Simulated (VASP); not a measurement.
## VASP 6.6.1 run: KCaF$_{3}$

INCAR

```
LCHARG = .FALSE.
NELM = 58
SIGMA = 0.02
LASPH = .TRUE.
LWAVE = .FALSE.
TIME = 0.4
NSW = 0
LREAL = Auto
ISIF = 2
NBANDS = 28
ISMEAR = -1
EDIFF = 1E-7
IBRION = -1
GGA = PE
PREC = Accurate
ALGO = Damped
ENCUT = 520
```

KPOINTS

```
KPOINTS created by Atomic Simulation Environment
0
Gamma
6 6 6
0 0 0
```

POSCAR

```
K  Ca F
 1.0000000000000000
     4.6085632425999998    0.0000000000000000    0.0000000000000000
     0.0000000000000000    4.6085632425999998    0.0000000000000000
     0.0000000000000000    0.0000000000000000    4.6085632425999998
 K   Ca  F
   1   1   3
Cartesian
  2.3042816212999999  2.3042816212999999  2.3042816212999999
  0.0000000000000000  0.0000000000000000  0.0000000000000000
  0.0000000000000000  2.3042816212999999  0.0000000000000000
  0.0000000000000000  0.0000000000000000  2.3042816212999999
  2.3042816212999999  0.0000000000000000  0.0000000000000000
```

The recommended PBE PAW datasets give the neutral cell 40 valence electrons.

Command

```
mpirun -np 1 vasp_std
```

OSZICAR

```
N       E                     dE             d eps       ncg     rms           ort
DAV:   1     0.530103677922E+03    0.53010E+03   -0.20823E+04   560   0.141E+03
DAV:   2     0.465410758923E+02   -0.48356E+03   -0.46411E+03   560   0.447E+02
DAV:   3    -0.191866837763E+02   -0.65728E+02   -0.64892E+02   560   0.164E+02
DAV:   4    -0.269829804131E+02   -0.77963E+01   -0.77428E+01   560   0.587E+01
DAV:   5    -0.281400941396E+02   -0.11571E+01   -0.11505E+01   560   0.195E+01
SDA:   6    -0.203600122610E+02    0.77801E+01   -0.13043E+02   560   0.326E+02   0.000E+00
DMP:   7    -0.237136437251E+02   -0.33536E+01   -0.17931E+01   560   0.111E+02  -0.174E+02
DMP:   8    -0.248638775153E+02   -0.11502E+01   -0.14574E+01   560   0.315E+01   0.129E+01
DMP:   9    -0.251506790877E+02   -0.28680E+00   -0.40801E+00   560   0.183E+01  -0.212E+01
DMP:  10    -0.254072633832E+02   -0.25658E+00   -0.17489E+00   560   0.335E+00   0.267E+00
...
DMP:  50    -0.255238807015E+02   -0.19476E-04   -0.18565E-04   560   0.280E-04   0.483E-04
DMP:  51    -0.255238992313E+02   -0.18530E-04   -0.17744E-04   560   0.268E-04   0.459E-04
DMP:  52    -0.255239169434E+02   -0.17712E-04   -0.17026E-04   560   0.258E-04   0.439E-04
DMP:  53    -0.255239339413E+02   -0.16998E-04   -0.16377E-04   560   0.248E-04   0.422E-04
DMP:  54    -0.255239502938E+02   -0.16353E-04   -0.15771E-04   560   0.239E-04   0.406E-04
DMP:  55    -0.255239660430E+02   -0.15749E-04   -0.15225E-04   560   0.231E-04   0.391E-04
DMP:  56    -0.255239812489E+02   -0.15206E-04   -0.14747E-04   560   0.225E-04   0.377E-04
DMP:  57    -0.255239959785E+02   -0.14730E-04   -0.14325E-04   560   0.219E-04   0.365E-04
DMP:  58    -0.255240102880E+02   -0.14309E-04   -0.13938E-04   560   0.213E-04   0.355E-04
   1 F= -.25524010E+02 E0= -.25524010E+02  d E =-.155027E-12
```

Standard output (part)

```
POSCAR found type information on POSCAR K CaF
 POSCAR found :  3 types and       5 ions
|     You have a (more or less) 'small supercell' and for smaller cells       |
|     it is recommended to use the reciprocal-space projection scheme!        |
|     The real-space optimization is not efficient for small cells and it     |
|     is also less accurate ...                                               |
|     Therefore, set LREAL=.FALSE. in the INCAR file.                         |
 LDA part: xc-table for (Slater+PW92), standard interpolation
 POSCAR, INCAR and KPOINTS ok, starting setup
 WAVECAR not read
 entering main loop
 final diagonalization occupied
|     The electronic self-consistency was not achieved in the given           |
|     number of steps (NELM). The forces and other quantities evaluated       |
|     might not be reliable so examine the results carefully. If you find     |
|     spurious results, we suggest increasing NELM, if you were close to      |
|     convergence or switching to a different ALGO or adjusting the           |
|     density mixing parameters otherwise.                                    |
```

It didn't converge.

The run took about 2.3 min on one core of a shared host (Intel Xeon Platinum 8488C) and held 0.26 GiB at most.
